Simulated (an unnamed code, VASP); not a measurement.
# K2Li2Mg2Si7O18 (glassy 64SiO2-18MgO-9Li2O-9K2O (mol %)): VASP beside the unnamed code

One calculation is typed for both programs; each brings its own data sets. How far apart do they land? Of the first pair: The structure shown is the start of the unnamed-code relaxation below; VASP solves that cell, so the two are compared at the walk's first step.

Main program and level: unnamed code; plane waves, with VASP 6.6.1 beside it; PBE.

## Step 1: Starting point

The cell holds 155 atoms: 35 Si, 10 Mg, 10 Li, 10 K and 90 O. Its edges and angles: a = 12.582 Å, b = 13.091 Å, c = 13.075 Å, α = 90.5°, β = 90.0°, γ = 90.1°. As first built, before any earlier steps moved the atoms or strained the cell (in the runner's words): 155 atoms (35 Si, 10 Mg, 10 Li, 10 K, 90 O) placed at random at 2.4 g/cm^3, melted at 4000 K for 10 ps at fixed volume with the Morse and Coulomb pair potential with partial charges (Pedone, Malavasi, Menziani, Cormack and Segre, J. Phys. Chem. B 110, 11780 (2006)). Quenched from 4000 K to 300 K at 50 K/ps and fixed volume, held 10 ps at zero pressure.

## Step 2: unnamed code: relaxation, PBE

The unnamed code runs on its default PAW (the set named soft_2) files.

The two programs are compared at the cell with which this relaxation starts, whose forces are those of its first step.

File input.yaml:

```yaml
crystal:
  lattice:
    - [12.58232, -0.012, 0.00324]
    - [-0.012, 13.09072, -0.05464]
    - [0.00324, -0.05464, 13.07514]
  atoms:
    - { symbol: Si, position: [0.62491, 0.80326, 0.78513] }
    - { symbol: Si, position: [0.57945, 0.2031, 0.29117] }
    - { symbol: Si, position: [0.06007, 0.81828, 0.1713] }
    - { symbol: Si, position: [0.88614, 0.26463, 0.44756] }
    - { symbol: Si, position: [0.00241, 0.84033, 0.40136] }
    - { symbol: Si, position: [0.60837, 0.06542, 0.49036] }
    - { symbol: Si, position: [0.0589, 0.99021, 0.0006] }
    - { symbol: Si, position: [0.51075, 0.12121, 0.8775] }
    - { symbol: Si, position: [0.27174, 0.28192, 0.06603] }
    - { symbol: Si, position: [0.38504, 0.34, 0.27143] }
    - { symbol: Si, position: [0.48194, 0.77498, 0.24189] }
    - { symbol: Si, position: [0.81779, 0.46212, 0.3118] }
    - { symbol: Si, position: [0.06726, 0.26065, 0.61694] }
    - { symbol: Si, position: [0.91981, 0.92775, 0.82024] }
    - { symbol: Si, position: [0.31464, 0.64594, 0.59941] }
    - { symbol: Si, position: [0.27003, 0.05308, 0.09637] }
    - { symbol: Si, position: [0.69624, 0.67136, 0.60269] }
    - { symbol: Si, position: [0.38675, 0.3305, 0.85679] }
    - { symbol: Si, position: [0.15676, 0.59845, 0.88288] }
    - { symbol: Si, position: [0.65659, 0.19572, 0.06897] }
    - { symbol: Si, position: [0.79344, 0.49178, 0.87525] }
    - { symbol: Si, position: [0.49732, 0.72272, 0.4685] }
    - { symbol: Si, position: [0.70668, 0.43906, 0.08854] }
    - { symbol: Si, position: [0.23158, 0.44027, 0.7003] }
    - { symbol: Si, position: [0.58971, 0.46149, 0.61808] }
    - { symbol: Si, position: [0.70958, 0.25572, 0.61875] }
    - { symbol: Si, position: [0.85254, 0.75772, 0.08593] }
    - { symbol: Si, position: [0.39119, 0.95051, 0.51292] }
    - { symbol: Si, position: [0.87223, 0.27467, 0.78251] }
    - { symbol: Si, position: [0.04465, 0.31334, 0.15708] }
[... 119 atom lines left out ...]
    - { symbol: O, position: [0.64627, 0.69772, 0.71568] }
    - { symbol: O, position: [0.5038, 0.61739, 0.89921] }
    - { symbol: O, position: [0.22682, 0.70186, 0.52864] }
    - { symbol: O, position: [0.80217, 0.46373, 0.99805] }
    - { symbol: O, position: [0.42717, 0.63526, 0.52756] }
    - { symbol: O, position: [0.80032, 0.2985, 0.54032] }
kpoints:
  mp_grid: { grid: [1, 1, 1] }
hamiltonian:
  xc: pbe
scf:
  occupations: { method: fixed }
output:
  forces: true
  eigenvalues: true
  stress: true
relax:
  f_tol: 0.05
  max_steps: 70
```

Command:

```console
$ dft run input.yaml --threads 4 --pin off --max-ram 8192MiB --backend cpu --events-out ev --progress --plain --runs-dir out
```

Numbers of over 12 decimals in the logs are rounded to 6 here.

Output:

```text
Warning: output.stress: scf.convergence.dr2_threshold = 1e-7 eV (the SCF's general default) is looser than the 1.08e-8 eV advised for a printed stress (1e-10 eV for each atom of the cell: 155, of which 108 are counted). What an SCF threshold leaves in a stress goes as its square root, and in the free energy as the threshold itself, and one threshold admits the most on a small cell: [figures from the program's tests c [...]
Engine: dft, x86_64-unknown-linux-gnu
Pseudopotentials: kind: paw
Pseudopotential: Si, paw, valence charge 4, recommended cutoff 420 eV (normal), Si.paw
Pseudopotential: Mg, paw, valence charge 10, recommended cutoff 420 eV (normal), Mg.paw
Pseudopotential: Li, paw, valence charge 3, recommended cutoff 420 eV (normal), Li.paw
Pseudopotential: K, paw, valence charge 9, recommended cutoff 420 eV (normal), K.paw
Pseudopotential: O, paw, valence charge 6, recommended cutoff 420 eV (normal), O.paw
Functional definition: PBE
  parameter kappa = 0.804
  parameter beta = 0.066725
  exchange = pbe_x(kappa = kappa, mu = beta*pi^2/3)
  correlation = pbe_c(beta = beta)
Crystal: 155 atoms, lattice volume = 2153.588 Å³
Basis set: ecut = 420 eV, 42083 PW (Γ), exchange–correlation on 180×180×180 points (8 copies of the dense FFT grid, shifted against one another)
Bands: 605, of which v1, the nominal top of the filled ones, is band 450 counted from 1 (449 counted from 0)
Symmetry: 1 space group operations
Space group: P1 (ITA 1), of the structure as read, at distance tolerance 1.3e-4 Å
k-points: 1
Non-local potential: Si, projectors of the file, l = 0: 2, l = 1: 2, l = 2: 2
Non-local potential: Mg, projectors of the file, l = 0: 3, l = 1: 2, l = 2: 1
Non-local potential: Li, projectors of the file, l = 0: 3, l = 1: 2, l = 2: 1
Non-local potential: K, projectors of the file, l = 0: 3, l = 1: 2, l = 2: 2
Non-local potential: O, projectors of the file, l = 0: 2, l = 1: 2, l = 2: 1
PAW form: soft (Blöchl's): semilocal exchange-correlation on the pseudo side does not see the compensation charge
PAW one-centre angular grid: Si, 110 points (default); XC on 64 Gauss nodes
PAW one-centre angular grid: Mg, 110 points (default); XC on 64 Gauss nodes
PAW one-centre angular grid: Li, 110 points (default); XC on 64 Gauss nodes
PAW one-centre angular grid: K, 110 points (default); XC on 64 Gauss nodes
PAW one-centre angular grid: O, 110 points (default); XC on 64 Gauss nodes
Initial density: superposition of atomic densities (neutral atoms: chi_scale 0, normalization atom), corrected by the library's trained network
Initial wavefunctions: pseudopotential atomic-orbital guess
Functional: x = pbe(κ = 0.804, μ = 0.219515), c = pbe(β = 0.066725)
SCF iter   1: F=—  HF=-110162.042356 eV  |F-HF|=—  |Δ(HF+E_count)|=         —  Δρ=1.73e-3  dr2=1.17e-1  ethr=1.77e-3  ⟨swp⟩=5.0  Hψ=2127  notcnv=0  defer=153
preconditioner: auto → Resta (q_TF=auto, 2.359 Å⁻¹)  ε∞=3.1  [insulator: Δε(μ)=3.692 eV  Ē_g=15.484 eV  n_scr=460 (ndim 8)  ℏωp=22.3 eV  f_vac=0.132  ε∞_Penn≈3.1]
SCF iter   2: F=—  HF=-110162.037906 eV  |F-HF|=—  |Δ(HF+E_count)|=   4.45e-3  Δρ=9.69e-4  dr2=3.18e-2  ethr=1.30e-5  ⟨swp⟩=3.0  Hψ=1129  notcnv=0  defer=153
SCF iter   3: F=—  HF=-110162.038418 eV  |F-HF|=—  |Δ(HF+E_count)|=   5.12e-4  Δρ=5.18e-4  dr2=9.44e-3  ethr=3.53e-6  ⟨swp⟩=3.0  Hψ=781  notcnv=0  defer=153
SCF iter   4: F=—  HF=-110162.037209 eV  |F-HF|=—  |Δ(HF+E_count)|=   1.21e-3  Δρ=1.64e-4  dr2=8.45e-4  ethr=1.05e-6  ⟨swp⟩=3.0  Hψ=782  notcnv=0  defer=153
SCF iter   5: F=—  HF=-110162.037186 eV  |F-HF|=—  |Δ(HF+E_count)|=   2.31e-5  Δρ=9.88e-5  dr2=2.05e-4  ethr=9.39e-8  ⟨swp⟩=2.0  Hψ=1035  notcnv=0  defer=153
SCF iter   6: F=-110162.037169 eV  HF=-110162.037184 eV  |F-HF|=1.49e-5  |Δ(HF+E_count)|=   2.08e-6  Δρ=4.60e-5  dr2=4.30e-5  ethr=6.94e-9  ⟨swp⟩=16.0  Hψ=4057  notcnv=0
SCF 1 converged in 6 iterations: F = -110162.037169 eV  dr2 = 4.30e-5
[...]
- { symbol: Li, position: [0.817237, 0.834022, 0.681971] }
    - { symbol: Li, position: [0.911352, 0.512518, 0.133275] }
    - { symbol: Li, position: [0.545179, 0.968633, 0.716227] }
    - { symbol: Li, position: [0.045848, 0.375898, 0.368548] }
    - { symbol: Li, position: [0.842361, 0.019780, 0.447175] }
    - { symbol: Li, position: [0.531449, 0.999447, 0.145896] }
    - { symbol: Li, position: [0.766764, 0.848911, 0.492253] }
    - { symbol: K, position: [0.030826, 0.705812, 0.613083] }
    - { symbol: K, position: [0.243958, 0.047345, 0.765546] }
    - { symbol: K, position: [0.210626, 0.156173, 0.382497] }
    - { symbol: K, position: [1.005288, 0.071916, 0.255097] }
    - { symbol: K, position: [0.260332, 0.510607, 0.412714] }
    - { symbol: K, position: [0.894603, 0.484703, 0.573313] }
    - { symbol: K, position: [0.408591, 0.280390, 0.548361] }
    - { symbol: K, position: [0.724696, 0.959644, 0.260513] }
    - { symbol: K, position: [0.744634, 0.690940, 0.310164] }
    - { symbol: K, position: [0.069726, 0.368466, 0.908585] }
    - { symbol: O, position: [0.312869, 0.328803, 0.366880] }
    - { symbol: O, position: [0.343387, 0.991397, 0.411730] }
    - { symbol: O, position: [0.885032, 0.148149, 0.410238] }
    - { symbol: O, position: [0.616621, 0.709691, 0.511379] }
    - { symbol: O, position: [0.047843, 0.510937, 0.438806] }
    - { symbol: O, position: [0.519744, 0.504613, 0.711609] }
    - { symbol: O, position: [0.171553, 0.504699, 0.789804] }
    - { symbol: O, position: [0.040041, 0.437398, 0.150043] }
    - { symbol: O, position: [0.054335, 0.665231, 0.828861] }
    - { symbol: O, position: [0.780183, 0.208651, 0.721932] }
    - { symbol: O, position: [0.180362, 0.022390, 1.007250] }
    - { symbol: O, position: [0.384244, 0.824071, 0.962737] }
    - { symbol: O, position: [0.153295, 0.357992, 0.640185] }
    - { symbol: O, position: [0.316126, 0.165034, 0.067105] }
    - { symbol: O, position: [0.258340, 0.668612, 0.899113] }
    - { symbol: O, position: [0.424845, 0.026924, 0.897771] }
    - { symbol: O, position: [0.640898, 0.165458, 0.570204] }
    - { symbol: O, position: [0.909453, 0.549011, 0.292796] }
    - { symbol: O, position: [0.354691, 0.696240, 0.701120] }
    - { symbol: O, position: [0.924976, 0.732080, 0.984831] }
    - { symbol: O, position: [0.565854, 0.941332, 0.018253] }
    - { symbol: O, position: [0.567612, 0.162963, 0.987146] }
    - { symbol: O, position: [0.696181, 0.544185, 0.604651] }
    - { symbol: O, position: [0.459099, 0.233024, 0.259720] }
[...]
- { symbol: O, position: [0.704194, 0.984641, 0.487143] }
    - { symbol: O, position: [0.580251, 0.108913, 0.376741] }
    - { symbol: O, position: [0.643976, 0.699022, 0.717304] }
    - { symbol: O, position: [0.502449, 0.616065, 0.896735] }
    - { symbol: O, position: [0.219134, 0.700550, 0.541564] }
    - { symbol: O, position: [0.797036, 0.462941, 1.000723] }
    - { symbol: O, position: [0.414861, 0.636560, 0.510292] }
    - { symbol: O, position: [0.803120, 0.295114, 0.539350] }
```

Wall time 3.9 min (4 threads of AMD EPYC 9R45 (Zen 5), shared host); peak memory 3.6 GiB.

## Step 3: VASP: single point, PBE, start cell, pair 1

The same cell, functional and mesh now go to VASP, with its own data sets.

Lines of VASP's logs that name or quote its potential files are left out.

File INCAR:

```
SYSTEM = K2Li2Mg2Si7O18
PREC = Accurate
ENCUT = 650
EDIFF = 1E-06
NELM = 120
ISMEAR = 0
SIGMA = 0.01
LREAL = Auto
ALGO = Normal
GGA = PE
NBANDS = 518
LORBIT = 11
LWAVE = .FALSE.
LCHARG = .FALSE.
ISIF = 2
LASPH = .TRUE.
GGA_COMPAT = .FALSE.
EFERMI = MIDGAP
```

File POSCAR:

```
K2Li2Mg2Si7O18
1.0
   12.5823200000     -0.0120000000      0.0032400000
   -0.0120000000     13.0907200000     -0.0546400000
    0.0032400000     -0.0546400000     13.0751400000
Si Mg Li K O
35 10 10 10 90
Direct
    0.6249082320      0.8032635579      0.7851285430
    0.5794474974      0.2031028875      0.2911724182
    0.0600735272      0.8182804996      0.1713034207
    0.8861422586      0.2646293173      0.4475583623
    0.0024068369      0.8403326224      0.4013576892
    0.6083692259      0.0654199011      0.4903583003
    0.0588985627      0.9902082878      0.0005976341
    0.5107493258      0.1212137858      0.8775025195
    0.2717439343      0.2819225139      0.0660278816
    0.3850403234      0.3400005199      0.2714334300
    0.4819394186      0.7749764948      0.2418928770
    0.8177931561      0.4621174505      0.3117978429
    0.0672633443      0.2606515882      0.6169436097
    0.9198125202      0.9277530567      0.8202368949
    0.3146406384      0.6459405954      0.5994103894
    0.2700316541      0.0530762195      0.0963680069
    0.6962391365      0.6713599963      0.6026877950
    0.3867482298      0.3304979253      0.8567866457
    0.1567613006      0.5984485000      0.8828808961
    0.6565899781      0.1957224273      0.0689680510
    0.7934359916      0.4917792775      0.8752487612
    0.4973212209      0.7227231650      0.4684981020
    0.7066806320      0.4390605031      0.0885421204
    0.2315800476      0.4402693887      0.7002988878
    0.5897112223      0.4614909280      0.6180817337
    0.7095800973      0.2557173012      0.6187523311
    0.8525386615      0.7577219320      0.0859294586
    0.3911873351      0.9505069286      0.5129175100
    0.8722287078      0.2746696056      0.7825064914
    0.0446460675      0.3133379022      0.1570825345
[... 119 atom lines left out ...]
    0.6462682428      0.6977202193      0.7156810194
    0.5038017820      0.6173899127      0.8992103998
    0.2268190199      0.7018564757      0.5286378994
    0.8021677305      0.4637299894      0.9980496716
    0.4271719255      0.6352631457      0.5275604499
    0.8003239003      0.2985035807      0.5403167527
```

File KPOINTS:

```
Automatic mesh
0
Gamma
1 1 1
0 0 0
```

PAW data sets: Si, Mg, Li_sv, K_sv and O (PBE family, release 64).

Command:

```console
$ export OMP_NUM_THREADS=3
$ mpirun -np 1 vasp_gam
```

Output:

```text
[banner, memory and clock lines left out]
running    1 mpi-ranks, on    1 nodes
[...]
Offloading initialized ...    1 GPUs detected
[...]
LDA part: xc-table for (Slater+PW92), standard interpolation
 POSCAR, INCAR and KPOINTS ok, starting setup
[...]
entering main loop
       N       E                     dE             d eps       ncg     rms          rms(c)
DAV:   1     0.941117086403E+04    0.94112E+04   -0.52290E+05  1036   0.188E+03
DAV:   2    -0.220698476923E+03   -0.96319E+04   -0.92106E+04  1268   0.447E+02
DAV:   3    -0.119111098210E+04   -0.97041E+03   -0.96264E+03  1266   0.151E+02
DAV:   4    -0.123461747366E+04   -0.43506E+02   -0.43310E+02  1432   0.308E+01
[...]
DAV:  19    -0.108253752484E+04   -0.17443E-06   -0.10391E-05  1200   0.754E-03    0.133E-02
DAV:  20    -0.108253752537E+04   -0.53585E-06   -0.13946E-05  1208   0.909E-03    0.627E-03
DAV:  21    -0.108253752562E+04   -0.24800E-06   -0.63904E-06  1200   0.455E-03
   1 F= -.10825375E+04 E0= -.10825375E+04  d E =0.000000E+00
```

Parts of OUTCAR (step 3):

```text
  Total      -53.5761978    -53.8323340    -52.6199606     -0.6874993     -0.2460793      0.1247712
  in kB      -39.8583986    -40.0489530    -39.1469991     -0.5114701     -0.1830725      0.0928244
  external PRESSURE =     -39.6847835 kB  Pullay stress =       0.0000000 kB

 POSITION                                       TOTAL-FORCE (eV/Angst)
[...]
0.47750      5.70930      1.96250         0.092779     -0.349807     -0.040264
      0.74930      8.71700     10.77780        -0.158868     -0.124661      0.269012
      9.78650      2.65750      9.42340         0.080843      0.277570     -0.076932
      2.34070      0.25710     13.06630        -0.187354     -0.018064      0.287703
      4.88340     10.72360     12.57650         0.118538      0.220410      0.050846
      1.91520      4.65300      8.32860        -0.003344     -0.023825      0.150022
      4.01830      2.17030      0.90260        -0.348665      0.005459      0.069119
      3.30780      8.63730     11.81170        -0.244650     -0.128422     -0.010381
      5.33460      0.28540     11.76810         0.297126      0.049405      0.174544
      8.01150      2.13120      7.42520         0.180124      0.032885     -0.015481
     11.44060      7.23700      3.83140         0.014767     -0.196902      0.174272
      4.24590      9.15210      9.20060         0.015922     -0.147083     -0.303726
     11.70690      9.53790     12.82850        -0.186823     -0.066044     -0.166681
      7.13020     12.35690      0.27960        -0.325602     -0.053125     -0.143148
[...]
-----------------------------------------------------------------------------------
    total drift:                               -0.014190     -0.018416      0.000126

  FREE ENERGIE OF THE ION-ELECTRON SYSTEM (eV)
  ---------------------------------------------------
  free  energy   TOTEN  =     -1082.5375256197 eV

  energy  without entropy=    -1082.5375256197  energy(sigma->0) =    -1082.53752562

[... 3 further parts left out ...]
[key lines of the parts left out:]
E-fermi :   3.1528
```

The run ends at a pressure of -3.97 GPa, with forces up to 0.51 eV/Å.

## Step 4: Differences

Known differences besides the potentials themselves: fixed occupations in the unnamed code, narrow Gaussian smearing in VASP; the data sets hold 900 valence electrons in the unnamed code (on its default PAW (the set named soft_2) files) and 820 in VASP; the cutoff is 420 eV in the unnamed code and 650 eV in VASP (PREC = Accurate, projectors in real space). Total energies have different zeros and are not compared.

Forces on 9 of the 155 atoms, those with the largest forces and the largest differences (eV/Å; atoms numbered as in POSCAR):

```tsv
atom	unnamed code x, y, z	VASP x, y, z
Si2	0.005, 0.236, 0.097	-0.016, 0.120, 0.063
Si15	-0.057, 0.237, 0.054	-0.022, 0.140, 0.049
O66	0.348, 0.076, -0.452	0.305, 0.062, -0.396
O68	0.054, 0.513, 0.200	0.043, 0.445, 0.179
O70	-0.136, 0.353, -0.429	-0.122, 0.298, -0.376
O93	-0.382, -0.354, -0.178	-0.343, -0.260, -0.142
O99	-0.096, 0.226, -0.504	-0.085, 0.204, -0.431
O126	-0.246, 0.547, 0.009	-0.220, 0.459, 0.010
O152	0.353, -0.236, 0.356	0.315, -0.200, 0.302
```

The forces differ by 29 meV/Å r.m.s., which is 19.5 % of the r.m.s. force of 0.149 eV/Å (both taken over all components).

(Continued in part 2 of 2.)

[Lines on the potential files, build, host, timing and source positions are cut from VASP's logs without a mark.]

[Logs are printed without paths, hosts, clocks, repeated set-up lines and the standing remarks that a program may print on its own settings, such as how far it seeks lower states.]

[Hosts, paths, dates, database ids (printed as entryN), source tags and the programs' standing remarks are cut or masked in the printed files.]

[VASP runs that did not converge can be left out without a line of their own.]
